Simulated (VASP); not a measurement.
# Lu3Cd (P1) in VASP: further runs

The runs below take Lu3Cd through single point, with PBEsol.

All numbers are computed with VASP 6.6.1; they aren't measurements. Logs are shortened: lines on timing, memory, paths and dates and some standing lists are left out, and cuts for length are marked.

### 1 The structure

The typed cell holds 4 atoms: a = 4.761 Å, b = 4.761 Å, c = 4.761 Å, α = 90.00°, β = 90.00°, γ = 90.00°.

The cell comes from a database or a generator and needn't be the stable form of this composition.

### 2 Single point, PBEsol

INCAR

```
PREC     = Accurate       # precision mode
ENCUT    = 520            # plane-wave cutoff, eV
EDIFF    = 1E-6           # SCF threshold, eV
ISMEAR   = -1             # smearing method
SIGMA    = 0.1            # smearing width, eV
LREAL    = False          # projectors in reciprocal space
LASPH    = True           # aspherical terms in the spheres
NELM     = 100            # most SCF steps
ALGO     = Fast           # electronic algorithm
ISIF     = 2              # what is computed and relaxed
LWAVE    = False          # write WAVECAR
LCHARG   = True           # write CHGCAR
GGA      = PS             # functional
LELF     = True           # ELF
LVHAR    = True         
NBANDS   = 52             # bands
```

KPOINTS

```
Automatic mesh
0
Gamma
  3 3 3
```

POSCAR

```
Lu3Cd
1.0
    4.7609010000      0.0000000000      0.0000000000
    0.0000000000      4.7609010000      0.0000000000
    0.0000000000      0.0000000000      4.7609010000
Lu Cd
3 1
Direct
    0.0048613496      0.5023259674      0.5032857958
    0.4965258783     -0.0068402681      0.4950154846
    0.4982445506      0.5031804812      0.0016746589
    0.0005731228      0.0020760205      0.0000374505
```

Potentials or basis: VASP PAW PBE potentials, release 64 (Lu, Cd).

Run with:

```console
cat potpaw_PBE.64/Lu/POTCAR potpaw_PBE.64/Cd/POTCAR > POTCAR
mpirun -np 1 vasp_std > vasp.out
```

OUTCAR:

```text
PREC = Accurate
   ENCUT = 520
   EDIFF = 1E-6
   ISMEAR = -1
   LREAL = False
   LASPH = True
   NELM = 100
   ISIF = 2
   GGA = PS

 ion  position               nearest neighbor table
   1  0.005  0.502  0.503-   2 3.31   3 3.34   3 3.35   4 3.35   4 3.36   2 3.36   2 3.37   4 3.38
                             4 3.38   3 3.38   3 3.39   2 3.43
   2  0.497  0.993  0.495-   1 3.31   3 3.31   4 3.34   3 3.36   4 3.36   1 3.36   1 3.37   4 3.37
                             3 3.38   4 3.40   3 3.42   1 3.43
   3  0.498  0.503  0.002-   2 3.31   1 3.34   1 3.35   4 3.35   2 3.36   4 3.36   4 3.37   4 3.38
                             2 3.38   1 3.38   1 3.39   2 3.42
   4  0.001  0.002  0.000-   2 3.34   1 3.35   3 3.35   1 3.36   3 3.36   2 3.36   2 3.37   3 3.37
                             1 3.38   3 3.38   1 3.38   2 3.40

  LATTYP: Found a simple cubic cell.
 ALAT       =     4.7609010000

  Lattice vectors:

 A1 = (   4.7609010000,   0.0000000000,   0.0000000000)
 A2 = (   0.0000000000,   4.7609010000,   0.0000000000)
 A3 = (   0.0000000000,   0.0000000000,   4.7609010000)

Analysis of symmetry for initial positions (statically):
=====================================================================
 Subroutine PRICEL returns:
 Original cell was already a primitive cell.

 Routine SETGRP: Setting up the symmetry group for a
 simple cubic supercell.

 Subroutine GETGRP returns: Found  1 space group operations
 (whereof  1 operations were pure point group operations)
 out of a pool of 48 trial point group operations.

The static configuration has the point symmetry C_1 .

Analysis of symmetry for dynamics (positions and initial velocities):
=====================================================================
 Subroutine PRICEL returns:
 Original cell was already a primitive cell.

 Routine SETGRP: Setting up the symmetry group for a
 simple cubic supercell.

 Subroutine GETGRP returns: Found  1 space group operations
 (whereof  1 operations were pure point group operations)
 out of a pool of 48 trial point group operations.

The dynamic configuration has the point symmetry C_1 .

 Subroutine INISYM returns: Found  1 space group operations
 (whereof  1 operations are pure point group operations),
 and found     1 'primitive' translations

----------------------------------------------------------------------------------------

                                     Primitive cell

  volume of cell :     107.9114

  direct lattice vectors                    reciprocal lattice vectors
     4.760901000  0.000000000  0.000000000     0.210044275  0.000000000  0.000000000
     0.000000000  4.760901000  0.000000000     0.000000000  0.210044275  0.000000000
     0.000000000  0.000000000  4.760901000     0.000000000  0.000000000  0.210044275

  length of vectors
     4.760901000  4.760901000  4.760901000     0.210044275  0.210044275  0.210044275

  position of ions in fractional coordinates (direct lattice)
     0.004861350  0.502325967  0.503285796
     0.496525878  0.993159732  0.495015485
     0.498244551  0.503180481  0.001674659
     0.000573123  0.002076020  0.000037451

  ion indices of the primitive-cell ions
   primitive index   ion index
                 1           1
                 2           2
                 3           3
                 4           4

----------------------------------------------------------------------------------------

 KPOINTS: Automatic mesh

Automatic generation of k-mesh.
 Grid dimensions read from file:
 generate k-points for:    3    3    3

 Generating k-lattice:

  Cartesian coordinates                     Fractional coordinates (reciprocal lattice)
     0.070014758  0.000000000  0.000000000     0.333333333  0.000000000  0.000000000
     0.000000000  0.070014758  0.000000000     0.000000000  0.333333333  0.000000000
     0.000000000  0.000000000  0.070014758     0.000000000  0.000000000  0.333333333

  Length of vectors
     0.070014758  0.070014758  0.070014758

  Shift w.r.t. Gamma in fractional coordinates (k-lattice)
     0.000000000  0.000000000  0.000000000

 Subroutine IBZKPT returns following result:
 ===========================================

 Found     14 irreducible k-points:

 Following reciprocal coordinates:
            Coordinates               Weight
  0.000000  0.000000  0.000000      1.000000
  0.333333  0.000000  0.000000      2.000000
  0.000000  0.333333  0.000000      2.000000
  0.000000  0.000000  0.333333      2.000000
  0.333333  0.333333  0.000000      2.000000
  0.000000  0.333333  0.333333      2.000000
  0.333333  0.000000  0.333333      2.000000
 -0.333333  0.333333  0.000000      2.000000
 -0.333333  0.000000  0.333333      2.000000
  0.000000 -0.333333  0.333333      2.000000
  0.333333  0.333333  0.333333      2.000000
 -0.333333  0.333333  0.333333      2.000000
 -0.333333 -0.333333  0.333333      2.000000
  0.333333 -0.333333  0.333333      2.000000
   k-points           NKPTS =     14   k-points in BZ     NKDIM =     14   number of bands    NBANDS=     52
   number of dos      NEDOS =    301   number of ions     NIONS =      4
   total plane-waves  NPLWV =  46656
   dimension x,y,z NGX =    36 NGY =   36 NGZ =   36
   dimension x,y,z NGXF=    72 NGYF=   72 NGZF=   72
   ions per type =               3   1
   NGX,Y,Z   is equivalent  to a cutoff of  12.57, 12.57, 12.57 a.u.
   NGXF,Y,Z  is equivalent  to a cutoff of  25.14, 25.14, 25.14 a.u.
 SYSTEM =  unknown system
   PREC   = accura    normal or accurate (medium, high low for compatibility)
   ISTART =      0    job   : 0-new  1-cont  2-samecut
   ICHARG =      2    charge: 1-file 2-atom 10-const
   ISPIN  =      1    spin polarized calculation?
   LNONCOLLINEAR =      F non collinear calculations
   LSORBIT =      F    spin-orbit coupling
   LASPH  =      T    aspherical Exc in radial PAW
   ENCUT  =  520.0 eV  38.22 Ry    6.18 a.u.   8.85  8.85  8.85*2*pi/ulx,y,z
   NELM   =    100;   NELMIN=  2; NELMDL= -5     # of ELM steps
   EDIFF  = 0.1E-05   stopping-criterion for ELM
   LREAL  =      F    real-space projection
   EDIFFG = 0.1E-04   stopping-criterion for IOM
   NSW    =      0    number of steps for IOM
   IBRION =     -1    ionic relax: 0-MD 1-quasi-New 2-CG
   NFREE  =      0    steps in history (QN), initial steepest desc. (CG)
   ISIF   =      2    stress and relaxation
   ISYM   =      2    0-nonsym 1-usesym 2-fastsym
   POTIM  = 0.5000    time-step for ionic-motion
   TEBEG  =    0.0;   TEEND  =   0.0 temperature during run
   PSTRESS=    0.0 pullay stress
   NELECT =      87.0000    total number of electrons
   NUPDOWN=      -1.0000    fix difference up-down
   EMIN   =  10.00;   EMAX   =-10.00  energy-range for DOS
   EFERMI =   0.00;   METHOD = LEGACY
   ISMEAR =    -1;   SIGMA  =   0.10  broadening in eV -4-tet -1-fermi 0-gaus
   EFERMI_NEDOS =   21; number of points for ismear=-14 and -15
   IALGO  =     68    algorithm
   IMIX   =      4    mixing-type and parameters
     AMIX     =   0.40;   BMIX     =  1.00
     AMIX_MAG =   1.60;   BMIX_MAG =  1.00
  volume/ion in A,a.u.               =      26.98       182.06
  Fermi-wavevector in a.u.,A,eV,Ry     =   1.523674  2.879327 31.587053  2.321583
  Thomas-Fermi vector in A             =   2.632085
   LORBIT       =      0    0 simple, 1 ext, 2 COOP (PROOUT), +10 PAW based schemes
   GGA     = PS    functional components
   LHFCALC =     F    Hartree Fock is set to
   AEXX    =    0.0000 exact exchange contribution
   IVDW    =     0    specifies the selected vdW correction
   LEPSILON=     F    determine dielectric tensor
   LRPA    =     F    only Hartree local field effects (RPA)
 non-spin polarized calculation
 RMM-DIIS sequential band-by-band and
  energy-cutoff  :      520.00
  volume of cell :      107.91
 maximum number of plane-waves:      2945
   NGX = 17   NGY = 17   NGZ = 17

 number of electron      87.0000008 magnetization

 Free energy of the ion-electron system (eV)
  ---------------------------------------------------
  ext. energy  EPLUGINS =         0.00000000
  ---------------------------------------------------
  free energy    TOTEN  =       -16.27485680 eV

  energy without entropy =      -16.04405837  energy(sigma->0) =      -16.15945758

 E-fermi :   2.1850     XC(G=0): -10.9045

 val. band max:        2.1827793667   @ k =   0.3333   0.3333   0.3333
 cond. band min:       2.1864703899   @ k =  -0.3333  -0.3333   0.3333
 fundamental gap:      0.0036910232
 Fermi energy:         2.1849674345

 k-point     1 :       0.0000    0.0000    0.0000
  band No.  band energies     occupation
      1     -54.1496      2.00000
      2     -54.1078      2.00000
      3     -54.1077      2.00000
      4     -25.0043      2.00000
      5     -25.0028      2.00000
      6     -25.0008      2.00000
[... 44 lines left out ...]
     51       5.9645      0.00000
     52       7.6539      0.00000

 k-point     2 :       0.3333    0.0000    0.0000
  band No.  band energies     occupation
      1     -54.1409      2.00000
      2     -54.1164      2.00000
      3     -54.1077      2.00000
      4     -24.9512      2.00000
      5     -24.9485      2.00000
      6     -24.9097      2.00000
[... 44 lines left out ...]
     51       5.9535      0.00000
     52       5.9906      0.00000

 k-point     3 :       0.0000    0.3333    0.0000
  band No.  band energies     occupation
      1     -54.1409      2.00000
      2     -54.1164      2.00000
      3     -54.1077      2.00000
      4     -24.9499      2.00000
      5     -24.9494      2.00000
      6     -24.9103      2.00000
[... 44 lines left out ...]
     51       5.9614      0.00000
     52       6.0124      0.00000
[... 496 lines left out ...]
 k-point    13 :      -0.3333   -0.3333    0.3333
  band No.  band energies     occupation
      1     -54.1288      2.00000
      2     -54.1184      2.00000
      3     -54.1175      2.00000
      4     -25.0634      2.00000
      5     -24.9278      2.00000
      6     -24.9267      2.00000
[... 44 lines left out ...]
     51       5.9235      0.00000
     52       6.1708      0.00000

 k-point    14 :       0.3333   -0.3333    0.3333
  band No.  band energies     occupation
      1     -54.1288      2.00000
      2     -54.1183      2.00000
      3     -54.1177      2.00000
      4     -25.0640      2.00000
      5     -24.9283      2.00000
      6     -24.9262      2.00000
[... 44 lines left out ...]
     51       5.9128      0.00000
     52       6.1722      0.00000

------------------------ aborting loop because EDIFF is reached ----------------------------------------

  FORCE on cell =-STRESS in cart. coord.  units (eV):
  Direction    XX          YY          ZZ          XY          YZ          ZX
  --------------------------------------------------------------------------------------
  -------------------------------------------------------------------------------------
  Total       -2.1814355     -2.1720198     -2.1728721      0.0164609      0.0169624      0.0053651
  in kB      -32.3881022    -32.2483068    -32.2609603      0.2443981      0.2518431      0.0796564
  external PRESSURE =     -32.2991231 kB  Pullay stress =       0.0000000 kB

 VOLUME and BASIS-vectors are now :
 -----------------------------------------------------------------------------
  energy-cutoff  :      520.00
  volume of cell :      107.91
      direct lattice vectors                 reciprocal lattice vectors
     4.760901000  0.000000000  0.000000000     0.210044275  0.000000000  0.000000000
     0.000000000  4.760901000  0.000000000     0.000000000  0.210044275  0.000000000
     0.000000000  0.000000000  4.760901000     0.000000000  0.000000000  0.210044275

 POSITION                                       TOTAL-FORCE (eV/Angst)
 -----------------------------------------------------------------------------------
      0.02314      2.39152      2.39609        -0.209182     -0.118944     -0.006903
      2.36391      4.72834      2.35672         0.111232      0.284756      0.075365
      2.37209      2.39559      0.00797         0.093455     -0.127185     -0.071529
      0.00273      0.00988      0.00018         0.004494     -0.038628      0.003067
 -----------------------------------------------------------------------------------
    total drift:                                0.000121      0.000556      0.000881

  FREE ENERGIE OF THE ION-ELECTRON SYSTEM (eV)
  ---------------------------------------------------
  free  energy   TOTEN  =       -16.2748567955 eV

  energy  without entropy=      -16.0440583698  energy(sigma->0) =      -16.15945758
```

Run time: 3.3 min. Hardware: 1 thread of AMD EPYC 9R14 (Zen 4), shared host; peak memory 0.22 GiB.

What came out:

- Free energy: -16.2749 eV
- Pressure: -3.2 GPa
- Largest force: 0.315 eV/Å
- Band gap on the k mesh: none (metal or under the smearing width)

Forces on the atoms (eV/Å):
```
Lu  -0.209 -0.119 -0.007
Lu   0.111  0.285  0.075
Lu   0.093 -0.127 -0.072
Cd   0.004 -0.039  0.003
```

Caveat: the k mesh is coarse (spacing up to 0.44 Å⁻¹), so the values aren't converged; the PAW data sets were made with another functional, which shifts forces and pressure a little.

### 3 Single point, PBEsol

INCAR

```
PREC = Accurate
ENCUT = 520
EDIFF = 1E-6
ISMEAR = -1
SIGMA = 0.1
LREAL = False
LASPH = True
NELM = 100
ALGO = Fast
ISIF = 2
LWAVE = False
LCHARG = False
GGA = PS
NBANDS = 52
```

KPOINTS is that of step 2.

POSCAR

```
Lu3Cd
1.0
    4.7609010000      0.0000000000      0.0000000000
    0.0000000000      4.7609010000      0.0000000000
    0.0000000000      0.0000000000      4.7609010000
Lu Cd
3 1
Direct
    0.0026438017      0.5012672752      0.5017701361
    0.4981155117     -0.0037187832      0.4973066657
    0.4990430840      0.5017284443      0.0009106868
    0.0003075595      0.0011254122      0.0000194736
```

Potentials or basis: VASP PAW PBE potentials, release 64 (Lu, Cd).

Run with:

```console
cat potpaw_PBE.64/Lu/POTCAR potpaw_PBE.64/Cd/POTCAR > POTCAR
mpirun -np 1 vasp_std > vasp.out
```

Run time: 3 min. Hardware: 1 thread of AMD EPYC 9R14 (Zen 4), shared host; peak memory 0.22 GiB.

Results (log left out):

- Free energy: -16.2829 eV
- Pressure: -3.8 GPa
- Largest force: 0.170 eV/Å
- Band gap on the k mesh: none (metal or under the smearing width)

Forces on the atoms (eV/Å):
```
Lu  -0.113 -0.065 -0.003
Lu   0.060  0.154  0.040
Lu   0.051 -0.069 -0.039
Cd   0.003 -0.021  0.002
```

Levels at points of the mesh, in eV from the Fermi level:
```csv
k point,band 40,band 41,band 42,band 43,band 44,band 45,band 46,band 47
"(0.00, 0.00, 0.00)",-2.66,-0.68,-0.68,-0.08,-0.08,-0.08,1.29,1.29
```

Caveat: the k mesh is coarse (spacing up to 0.44 Å⁻¹), so the values aren't converged; the PAW data sets were made with another functional, which shifts forces and pressure a little.
